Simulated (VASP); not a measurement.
# TiRh (P4/mmm) in VASP: single point with r2SCAN

Aim: the single point of TiRh with r2SCAN.

All numbers are computed with VASP 6.6.1; they aren't measurements. Logs are shortened: lines on timing, memory, paths and dates and some standing lists are left out, and cuts for length are marked.

**1. The cell of the first run**

It takes space group P4/mmm (No. 123, tetragonal). The conventional cell has a = 3.137 Å, b = 3.137 Å, c = 3.350 Å, α = 90.00°, β = 90.00°, γ = 90.00°. Ti (site symmetry 4/mmm) has 8 Rh at 2.78 Å and 6 Ti at 3.14 to 3.35 Å within 3.7 Å. Within 3.7 Å of Rh (site symmetry 4/mmm) lie 8 Ti at 2.78 Å and 6 Rh at 3.14 to 3.35 Å.

**2. Single point, r2SCAN (strain +0.0500 x Voigt [1, 1, 0, 0, 0, 0])**

POSCAR reads:

```
TiRh
1.0
    3.1374000000      0.0000000000      0.0000000000
    0.0000000000      3.1374000000      0.0000000000
    0.0000000000      0.0000000000      3.3500000000
Ti Rh
1 1
Direct
    0.5000000000      0.5000000000      0.5000000000
    0.0000000000      0.0000000000      0.0000000000
```

INCAR.step1 reads:

```
SYSTEM = TiRh
  PREC = Accurate
  ENCUT = 520
  ISMEAR = 0
  SIGMA = 0.15
  LREAL = .FALSE.
  LASPH = .TRUE.
  NELM = 100
  NBANDS = 20
  GGA = PE
  ALGO = Normal
  EDIFF = 1E-4
  LWAVE = .TRUE.
  LCHARG = .FALSE.
```

INCAR.step2 reads:

```
SYSTEM = TiRh
  PREC = Accurate
  ENCUT = 520
  EDIFF = 1E-6
  ISMEAR = 0
  SIGMA = 0.15
  LREAL = .FALSE.
  LASPH = .TRUE.
  NELM = 100
  ALGO = Normal
  ISIF = 2
  LWAVE = .FALSE.
  LCHARG = .TRUE.
  METAGGA = R2SCAN
  LMIXTAU = .TRUE.
  LELF = .TRUE.
  LVHAR = .TRUE.
  NBANDS = 20
  ISTART = 1
```

KPOINTS reads:

```
Automatic mesh
0
G
  16 16 14
  0 0 0
```

Potentials or basis: VASP PAW PBE potentials, release 64 (Ti_sv, Rh_pv).

Launch:

```console
cat potpaw_PBE.64/Ti_sv/POTCAR potpaw_PBE.64/Rh_pv/POTCAR > POTCAR
cp INCAR.step1 INCAR
mpirun -np 1 vasp_std > vasp.out
cp INCAR.step2 INCAR
mpirun -np 1 vasp_std > vasp.out
```

OUTCAR:

```text
SYSTEM = TiRh
   PREC = Accurate
   ENCUT = 520
   EDIFF = 1E-6
   ISMEAR = 0
   LREAL = .FALSE.
   LASPH = .TRUE.
   NELM = 100
   ISIF = 2
   METAGGA = R2SCAN
   ISTART = 1

 ion  position               nearest neighbor table
   1  0.500  0.500  0.500-   2 2.78   2 2.78   2 2.78   2 2.78   2 2.78   2 2.78   2 2.78   2 2.78

   2  0.000  0.000  0.000-   1 2.78   1 2.78   1 2.78   1 2.78   1 2.78   1 2.78   1 2.78   1 2.78

  LATTYP: Found a simple tetragonal cell.
 ALAT       =     3.1374000000
 C/A-ratio  =     1.0677631160

  Lattice vectors:

 A1 = (   3.1374000000,   0.0000000000,   0.0000000000)
 A2 = (   0.0000000000,   3.1374000000,   0.0000000000)
 A3 = (   0.0000000000,   0.0000000000,   3.3500000000)

Analysis of symmetry for initial positions (statically):
=====================================================================
 Subroutine PRICEL returns:
 Original cell was already a primitive cell.

 Routine SETGRP: Setting up the symmetry group for a
 simple tetragonal supercell.

 Subroutine GETGRP returns: Found 16 space group operations
 (whereof 16 operations were pure point group operations)
 out of a pool of 16 trial point group operations.

The static configuration has the point symmetry D_4h.

Analysis of symmetry for dynamics (positions and initial velocities):
=====================================================================
 Subroutine PRICEL returns:
 Original cell was already a primitive cell.

 Routine SETGRP: Setting up the symmetry group for a
 simple tetragonal supercell.

 Subroutine GETGRP returns: Found 16 space group operations
 (whereof 16 operations were pure point group operations)
 out of a pool of 16 trial point group operations.

The dynamic configuration has the point symmetry D_4h.

 Subroutine INISYM returns: Found 16 space group operations
 (whereof 16 operations are pure point group operations),
 and found     1 'primitive' translations

----------------------------------------------------------------------------------------

                                     Primitive cell

  volume of cell :      32.9750

  direct lattice vectors                    reciprocal lattice vectors
     3.137400000  0.000000000  0.000000000     0.318735258  0.000000000  0.000000000
     0.000000000  3.137400000  0.000000000     0.000000000  0.318735258  0.000000000
     0.000000000  0.000000000  3.350000000     0.000000000  0.000000000  0.298507463

  length of vectors
     3.137400000  3.137400000  3.350000000     0.318735258  0.318735258  0.298507463

  position of ions in fractional coordinates (direct lattice)
[... 79 lines left out ...]
   EDIFF  = 0.1E-05   stopping-criterion for ELM
   LREAL  =      F    real-space projection
   EDIFFG = 0.1E-04   stopping-criterion for IOM
   NSW    =      0    number of steps for IOM
   IBRION =     -1    ionic relax: 0-MD 1-quasi-New 2-CG
   NFREE  =      0    steps in history (QN), initial steepest desc. (CG)
   ISIF   =      2    stress and relaxation
   ISYM   =      2    0-nonsym 1-usesym 2-fastsym
   POTIM  = 0.5000    time-step for ionic-motion
   TEBEG  =    0.0;   TEEND  =   0.0 temperature during run
   PSTRESS=    0.0 pullay stress
   NELECT =      27.0000    total number of electrons
   NUPDOWN=      -1.0000    fix difference up-down
   EMIN   =  10.00;   EMAX   =-10.00  energy-range for DOS
   EFERMI =   0.00;   METHOD = LEGACY
   ISMEAR =     0;   SIGMA  =   0.15  broadening in eV -4-tet -1-fermi 0-gaus
   EFERMI_NEDOS =   21; number of points for ismear=-14 and -15
   IALGO  =     38    algorithm
   IMIX   =      4    mixing-type and parameters
     AMIX     =   0.40;   BMIX     =  1.00
     AMIX_MAG =   1.60;   BMIX_MAG =  1.00
  volume/ion in A,a.u.               =      16.49       111.26
  Fermi-wavevector in a.u.,A,eV,Ry     =   1.531562  2.894232 31.914939  2.345682
  Thomas-Fermi vector in A             =   2.638889
   LORBIT       =      0    0 simple, 1 ext, 2 COOP (PROOUT), +10 PAW based schemes
   METAGGA = R2SCAN    functional components
   LHFCALC =     F    Hartree Fock is set to
   AEXX    =    0.0000 exact exchange contribution
   IVDW    =     0    specifies the selected vdW correction
   LEPSILON=     F    determine dielectric tensor
   LRPA    =     F    only Hartree local field effects (RPA)
 non-spin polarized calculation
 Gauss-broadening in eV      SIGMA  =   0.15
  energy-cutoff  :      520.00
  volume of cell :       32.97
 maximum number of plane-waves:       908
 NGX is ok and might be reduce to    24
   NGX = 11   NGY = 11   NGZ = 13

 number of electron      26.9999997 magnetization

 Free energy of the ion-electron system (eV)
  ---------------------------------------------------
  ext. energy  EPLUGINS =         0.00000000
  ---------------------------------------------------
  free energy    TOTEN  =       -38.47984494 eV

  energy without entropy =      -38.44752756  energy(sigma->0) =      -38.46368625

 E-fermi :   9.4387     XC(G=0): -13.3518

 val. band max:        9.4363563184   @ k =   0.4375   0.0000   0.2143
 cond. band min:       9.4396424498   @ k =   0.3750   0.3750   0.5000
 fundamental gap:      0.0032861315
 Fermi energy:         9.4386612439

 k-point     1 :       0.0000    0.0000    0.0000
  band No.  band energies     occupation
      1     -50.7730      2.00000
      2     -38.6109      2.00000
      3     -38.6109      2.00000
      4     -38.6056      2.00000
      5     -25.8840      2.00000
      6     -25.8449      2.00000
[... 541 lines left out ...]
     19      12.5295      0.00000
     20      22.5889      0.00000

 [... further k-points ...]

------------------------ aborting loop because EDIFF is reached ----------------------------------------

  FORCE on cell =-STRESS in cart. coord.  units (eV):
  Direction    XX          YY          ZZ          XY          YZ          ZX
  --------------------------------------------------------------------------------------
  -------------------------------------------------------------------------------------
  Total       -3.6713725     -3.6713725     -3.1728005      0.0000000      0.0000000     -0.0000000
  in kB     -178.3834016   -178.3834016   -154.1589534      0.0000000      0.0000000     -0.0000000
  external PRESSURE =    -170.3085855 kB  Pullay stress =       0.0000000 kB

 VOLUME and BASIS-vectors are now :
 -----------------------------------------------------------------------------
  energy-cutoff  :      520.00
  volume of cell :       32.97
      direct lattice vectors                 reciprocal lattice vectors
     3.137400000  0.000000000  0.000000000     0.318735258  0.000000000  0.000000000
     0.000000000  3.137400000  0.000000000     0.000000000  0.318735258  0.000000000
     0.000000000  0.000000000  3.350000000     0.000000000  0.000000000  0.298507463

 POSITION                                       TOTAL-FORCE (eV/Angst)
 -----------------------------------------------------------------------------------
      1.56870      1.56870      1.67500         0.000000      0.000000      0.000000
      0.00000      0.00000      0.00000         0.000000      0.000000      0.000000
 -----------------------------------------------------------------------------------
    total drift:                               -0.000000      0.000000     -0.000000

  FREE ENERGIE OF THE ION-ELECTRON SYSTEM (eV)
  ---------------------------------------------------
  free  energy   TOTEN  =       -38.4798449414 eV

  energy  without entropy=      -38.4475275578  energy(sigma->0) =      -38.46368625
```

Wall time 20 min (1 thread of Intel Xeon 8259CL, shared host); peak memory 0.35 GiB.

Results:

* Free energy: -38.4798 eV
* Pressure: -17.0 GPa
* Band gap on the k mesh: zero (an odd number of electrons rules out a gap without spin polarisation)

Stress tensor (GPa, compression positive):
```
-17.84   0.00   0.00
  0.00 -17.84   0.00
  0.00   0.00 -15.42
```

Levels at points of the mesh, in eV from the Fermi level:
```csv
k point,band 10,band 11,band 12,band 13,band 14,band 15,band 16,band 17
"(0.00, 0.00, 0.00)",-4.74,-2.33,-2.33,-1.97,0.50,1.01,2.20,2.23
"(0.50, 0.00, 0.00)",-3.39,-2.80,-2.47,-1.70,-0.81,-0.01,0.44,0.67
"(0.50, 0.50, 0.00)",-3.71,-3.71,-0.63,0.29,0.81,0.81,1.52,2.35
"(0.00, 0.00, 0.50)",-3.73,-2.37,-2.37,-1.54,-1.03,-0.22,0.51,0.51
"(0.50, 0.00, 0.50)",-3.25,-3.17,-1.03,-0.11,0.35,0.35,0.90,2.19
"(0.50, 0.50, 0.50)",-3.83,-1.82,-1.60,-1.60,-0.90,-0.59,2.16,2.39
```

Caveat: the cell differs from its parent crystal (strain +0.0500 x Voigt [1, 1, 0, 0, 0, 0]); the cell stands under tension; the PAW data sets were made with another functional, which shifts forces and pressure a little.
